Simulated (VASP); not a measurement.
# LiMg3 (I4/mmm) in VASP: single point with PBEsol

Aim: the single point of LiMg3 with PBEsol.

Program: VASP 6.6.1. These are calculated values, not measurements. Logs are shortened: lines on timing, memory, paths and dates and some standing lists are left out, and cuts for length are marked.

**1. The cell of the first run**

The structure is tetragonal, space group I4/mmm (No. 139). The conventional cell has a = 4.848 Å, b = 4.848 Å, c = 10.369 Å, α = 90.00°, β = 90.00°, γ = 90.00°. Within 4.5 Å of Li (site symmetry 4/mmm) lie 12 Mg at 3.43 to 3.55 Å. Within 4.5 Å of Mg (site symmetry -4m2) lie 8 Mg at 3.43 to 3.55 Å and 4 Li at 3.55 Å. Within 4.5 Å of Mg (site symmetry 4/mmm) lie 4 Li at 3.43 Å and 8 Mg at 3.55 Å.

**2. Single point, PBEsol (Ca replaced by Mg, lengths x 0.904, strained)**

Input file INCAR:

```
SYSTEM = LiMg3
PREC = Accurate
ENCUT = 520
EDIFF = 1E-6
ISMEAR = 0
SIGMA = 0.1
LREAL = .FALSE.
LASPH = .TRUE.
NELM = 80
ALGO = Fast
ISIF = 2
LWAVE = .FALSE.
LCHARG = .TRUE.
GGA = PS
LELF = .TRUE.
LVHAR = .TRUE.
NBANDS = 12
```

Input file KPOINTS:

```
regular mesh
0
G
  12 12 12
  0 0 0
```

Input file POSCAR:

```
LiMg3
1.0
   -2.4238989940      2.4238989940      5.1846926125
    2.4238989940     -2.4238989940      5.1846926125
    2.4238989940      2.4238989940     -5.1846926125
Li Mg
1 3
Direct
    0.0000000000      0.0000000000      0.0000000000
    0.7500000000      0.2500000000      0.5000000000
    0.2500000000      0.7500000000      0.5000000000
    0.5000000000      0.5000000000      0.0000000000
```

Potentials or basis: VASP PAW PBE potentials, release 64 (Li_sv, Mg).

Started as:

```bash
$ cat potpaw_PBE.64/Li_sv/POTCAR potpaw_PBE.64/Mg/POTCAR > POTCAR
$ mpirun -np 1 vasp_std > vasp.out
```

OUTCAR:

```text
SYSTEM = LiMg3
   PREC = Accurate
   ENCUT = 520
   EDIFF = 1E-6
   ISMEAR = 0
   LREAL = .FALSE.
   LASPH = .TRUE.
   NELM = 80
   ISIF = 2
   GGA = PS

 ion  position               nearest neighbor table
   1  0.000  0.000  0.000-
   2  0.750  0.250  0.500-   3 3.43   3 3.43   3 3.43   3 3.43   4 3.55   4 3.55   4 3.55   4 3.55

   3  0.250  0.750  0.500-   2 3.43   2 3.43   2 3.43   2 3.43   4 3.55   4 3.55   4 3.55   4 3.55

   4  0.500  0.500  0.000-   3 3.55   2 3.55   2 3.55   3 3.55   2 3.55   3 3.55   3 3.55   2 3.55

  LATTYP: Found a body centered tetragonal cell.
 ALAT       =     4.8477979880
 C/A-ratio  =     2.1389887224

  Lattice vectors:

 A1 = (  -2.4238989940,   2.4238989940,   5.1846926125)
 A2 = (   2.4238989940,  -2.4238989940,   5.1846926125)
 A3 = (   2.4238989940,   2.4238989940,  -5.1846926125)

Analysis of symmetry for initial positions (statically):
=====================================================================
 Subroutine PRICEL returns:
 Original cell was already a primitive cell.

 Routine SETGRP: Setting up the symmetry group for a
 body centered tetragonal supercell.

 Subroutine GETGRP returns: Found 16 space group operations
 (whereof 16 operations were pure point group operations)
 out of a pool of 16 trial point group operations.

The static configuration has the point symmetry D_4h.

Analysis of symmetry for dynamics (positions and initial velocities):
=====================================================================
 Subroutine PRICEL returns:
 Original cell was already a primitive cell.

 Routine SETGRP: Setting up the symmetry group for a
 body centered tetragonal supercell.

 Subroutine GETGRP returns: Found 16 space group operations
 (whereof 16 operations were pure point group operations)
 out of a pool of 16 trial point group operations.

The dynamic configuration has the point symmetry D_4h.

 Subroutine INISYM returns: Found 16 space group operations
 (whereof 16 operations are pure point group operations),
 and found     1 'primitive' translations

----------------------------------------------------------------------------------------

                                     Primitive cell

  volume of cell :     121.8462

  direct lattice vectors                    reciprocal lattice vectors
    -2.423898994  2.423898994  5.184692613     0.000000000  0.206279223  0.096437733
     2.423898994 -2.423898994  5.184692613     0.206279223  0.000000000  0.096437733
     2.423898994  2.423898994 -5.184692613     0.206279223  0.206279223  0.000000000

  length of vectors
     6.215433223  6.215433223  6.215433223     0.227708924  0.227708924  0.291722874

  position of ions in fractional coordinates (direct lattice)
     0.000000000  0.000000000  0.000000000
     0.750000000  0.250000000  0.500000000
     0.250000000  0.750000000  0.500000000
     0.500000000  0.500000000  0.000000000

  ion indices of the primitive-cell ions
   primitive index   ion index
                 1           1
                 2           2
                 3           3
                 4           4

----------------------------------------------------------------------------------------

 KPOINTS: regular mesh

Automatic generation of k-mesh.
 Grid dimensions read from file:
 generate k-points for:   12   12   12

 Generating k-lattice:

  Cartesian coordinates                     Fractional coordinates (reciprocal lattice)
     0.000000000  0.017189935  0.008036478     0.083333333  0.000000000  0.000000000
     0.017189935  0.000000000  0.008036478     0.000000000  0.083333333  0.000000000
     0.017189935  0.017189935  0.000000000     0.000000000  0.000000000  0.083333333

  Length of vectors
     0.018975744  0.018975744  0.024310240

  Shift w.r.t. Gamma in fractional coordinates (k-lattice)
     0.000000000  0.000000000  0.000000000

 Subroutine IBZKPT returns following result:
 ===========================================

 Found    163 irreducible k-points:

 Following reciprocal coordinates:
            Coordinates               Weight
  0.000000  0.000000  0.000000      1.000000
  0.083333  0.000000  0.000000      8.000000
  0.166667 -0.000000  0.000000      8.000000
  0.250000  0.000000  0.000000      8.000000
  0.333333  0.000000  0.000000      8.000000
  0.416667 -0.000000  0.000000      8.000000
[... 16 lines left out ...]
  0.500000  0.166667 -0.000000     16.000000
 -0.416667  0.166667  0.000000     16.000000
 [... further k-points ...]
   k-points           NKPTS =    163   k-points in BZ     NKDIM =    163   number of bands    NBANDS=     12
   number of dos      NEDOS =    301   number of ions     NIONS =      4
   total plane-waves  NPLWV = 110592
   dimension x,y,z NGX =    48 NGY =   48 NGZ =   48
   dimension x,y,z NGXF=    96 NGYF=   96 NGZF=   96
   ions per type =               1   3
   NGX,Y,Z   is equivalent  to a cutoff of  12.84, 12.84, 12.84 a.u.
   NGXF,Y,Z  is equivalent  to a cutoff of  25.68, 25.68, 25.68 a.u.
 SYSTEM =  LiMg3
   PREC   = accura    normal or accurate (medium, high low for compatibility)
   ISTART =      0    job   : 0-new  1-cont  2-samecut
   ICHARG =      2    charge: 1-file 2-atom 10-const
   ISPIN  =      1    spin polarized calculation?
   LNONCOLLINEAR =      F non collinear calculations
   LSORBIT =      F    spin-orbit coupling
   LASPH  =      T    aspherical Exc in radial PAW
   ENCUT  =  520.0 eV  38.22 Ry    6.18 a.u.  11.56 11.56 11.56*2*pi/ulx,y,z
   NELM   =     80;   NELMIN=  2; NELMDL= -5     # of ELM steps
   EDIFF  = 0.1E-05   stopping-criterion for ELM
   LREAL  =      F    real-space projection
   EDIFFG = 0.1E-04   stopping-criterion for IOM
   NSW    =      0    number of steps for IOM
   IBRION =     -1    ionic relax: 0-MD 1-quasi-New 2-CG
   NFREE  =      0    steps in history (QN), initial steepest desc. (CG)
   ISIF   =      2    stress and relaxation
   ISYM   =      2    0-nonsym 1-usesym 2-fastsym
   POTIM  = 0.5000    time-step for ionic-motion
   TEBEG  =    0.0;   TEEND  =   0.0 temperature during run
   PSTRESS=    0.0 pullay stress
   NELECT =       9.0000    total number of electrons
   NUPDOWN=      -1.0000    fix difference up-down
   EMIN   =  10.00;   EMAX   =-10.00  energy-range for DOS
   EFERMI =   0.00;   METHOD = LEGACY
   ISMEAR =     0;   SIGMA  =   0.10  broadening in eV -4-tet -1-fermi 0-gaus
   EFERMI_NEDOS =   21; number of points for ismear=-14 and -15
   IALGO  =     68    algorithm
   IMIX   =      4    mixing-type and parameters
     AMIX     =   0.40;   BMIX     =  1.00
     AMIX_MAG =   1.60;   BMIX_MAG =  1.00
  volume/ion in A,a.u.               =      30.46       205.56
  Fermi-wavevector in a.u.,A,eV,Ry     =   0.686887  1.298027  6.419407  0.471813
  Thomas-Fermi vector in A             =   1.767243
   LORBIT       =      0    0 simple, 1 ext, 2 COOP (PROOUT), +10 PAW based schemes
   GGA     = PS    functional components
   LHFCALC =     F    Hartree Fock is set to
   AEXX    =    0.0000 exact exchange contribution
   IVDW    =     0    specifies the selected vdW correction
   LEPSILON=     F    determine dielectric tensor
   LRPA    =     F    only Hartree local field effects (RPA)
 non-spin polarized calculation
 RMM-DIIS sequential band-by-band and
 Gauss-broadening in eV      SIGMA  =   0.10
  energy-cutoff  :      520.00
  volume of cell :      121.85
 maximum number of plane-waves:      3307
 NGX is ok and might be reduce to    48
   NGX = 23   NGY = 23   NGZ = 23

 number of electron       9.0000001 magnetization

 Free energy of the ion-electron system (eV)
  ---------------------------------------------------
  ext. energy  EPLUGINS =         0.00000000
  ---------------------------------------------------
  free energy    TOTEN  =        -6.41322475 eV

  energy without entropy =       -6.40231321  energy(sigma->0) =       -6.40776898

 E-fermi :   0.8560     XC(G=0):  -7.3199

 val. band max:        0.8512339636   @ k =   0.4167   0.0833   0.0000
 cond. band min:       0.8628657647   @ k =  -0.0833   0.3333   0.0833
 fundamental gap:      0.0116318011
 Fermi energy:         0.8560013440

 k-point     1 :       0.0000    0.0000    0.0000
  band No.  band energies     occupation
      1     -45.5980      2.00000
      2      -4.3935      2.00000
      3       0.6627      1.99375
      4       1.3529      0.00000
      5       2.4887      0.00000
      6       2.4887      0.00000
      7       2.7667      0.00000
      8       2.7667      0.00000
      9       3.2642      0.00000
     10       3.3255      0.00000
     11       3.5074      0.00000
     12       4.9471      0.00000

 k-point     2 :       0.0833    0.0000    0.0000
  band No.  band energies     occupation
      1     -45.5980      2.00000
      2      -4.3420      2.00000
      3       0.4965      2.00000
      4       1.5740      0.00000
      5       1.7709      0.00000
      6       2.3859      0.00000
      7       2.4190      0.00000
      8       2.9375      0.00000
      9       3.2963      0.00000
     10       3.8392      0.00000
     11       4.1274      0.00000
     12       5.1769      0.00000

 k-point     3 :       0.1667   -0.0000    0.0000
  band No.  band energies     occupation
      1     -45.5980      2.00000
      2      -4.1878      2.00000
      3       0.2209      2.00000
      4       0.8110      1.47524
      5       1.6649      0.00000
      6       2.2722      0.00000
      7       2.3709      0.00000
      8       3.2888      0.00000
      9       3.3468      0.00000
     10       4.4033      0.00000
     11       5.0108      0.00000
     12       5.5225      0.00000
[... 286 lines left out ...]
 k-point    23 :       0.5000    0.1667   -0.0000
  band No.  band energies     occupation
      1     -45.5980      2.00000
      2      -2.6479      2.00000
      3      -2.0026      2.00000
      4      -0.2047      2.00000
      5       1.0535      0.00521
      6       1.5178      0.00000
      7       2.1543      0.00000
      8       3.7891      0.00000
      9       4.6739      0.00000
     10       5.0961      0.00000
     11       5.6592      0.00000
     12       6.2112      0.00000

 k-point    24 :      -0.4167    0.1667    0.0000
  band No.  band energies     occupation
      1     -45.5980      2.00000
      2      -3.1018      2.00000
      3      -1.3807      2.00000
      4       0.0522      2.00000
      5       0.9631      0.12989
      6       1.6365      0.00000
      7       2.1407      0.00000
      8       3.0673      0.00000
      9       3.8780      0.00000
     10       5.7249      0.00000
     11       5.9467      0.00000
     12       6.2496      0.00000

 [... further k-points ...]

------------------------ aborting loop because EDIFF is reached ----------------------------------------

  FORCE on cell =-STRESS in cart. coord.  units (eV):
  Direction    XX          YY          ZZ          XY          YZ          ZX
  --------------------------------------------------------------------------------------
  -------------------------------------------------------------------------------------
  Total       -3.8899623     -3.8899623     -4.3616116      0.0000000      0.0000000      0.0000000
  in kB      -51.1497996    -51.1497996    -57.3515985      0.0000000      0.0000000      0.0000000
  external PRESSURE =     -53.2170659 kB  Pullay stress =       0.0000000 kB

 VOLUME and BASIS-vectors are now :
 -----------------------------------------------------------------------------
  energy-cutoff  :      520.00
  volume of cell :      121.85
      direct lattice vectors                 reciprocal lattice vectors
    -2.423898994  2.423898994  5.184692613     0.000000000  0.206279223  0.096437733
     2.423898994 -2.423898994  5.184692613     0.206279223  0.000000000  0.096437733
     2.423898994  2.423898994 -5.184692613     0.206279223  0.206279223  0.000000000

 POSITION                                       TOTAL-FORCE (eV/Angst)
 -----------------------------------------------------------------------------------
      0.00000      0.00000      0.00000         0.000000      0.000000     -0.000000
      0.00000      2.42390      2.59235        -0.000000      0.000000      0.000000
      2.42390      0.00000      2.59235         0.000000     -0.000000      0.000000
      0.00000      0.00000      5.18469         0.000000      0.000000     -0.000000
 -----------------------------------------------------------------------------------
    total drift:                                0.000000     -0.000000     -0.000000

  FREE ENERGIE OF THE ION-ELECTRON SYSTEM (eV)
  ---------------------------------------------------
  free  energy   TOTEN  =        -6.4132247456 eV

  energy  without entropy=       -6.4023132142  energy(sigma->0) =       -6.40776898
```

It took 4.1 min on 1 thread of AMD EPYC 9R45 (Zen 5), shared host; peak memory 0.44 GiB.

What came out:

* Free energy: -6.4132 eV
* Band gap on the k mesh: zero (an odd number of electrons rules out a gap without spin polarisation)

Caveat: the cell differs from its parent crystal (Ca replaced by Mg, lengths x 0.904, strained); the cutoff is under 1.25 times the usual one of these potentials, so pressure, stress and relaxed cells hold a basis-set (Pulay) error; the PAW data sets were made with another functional, which shifts forces and pressure a little.
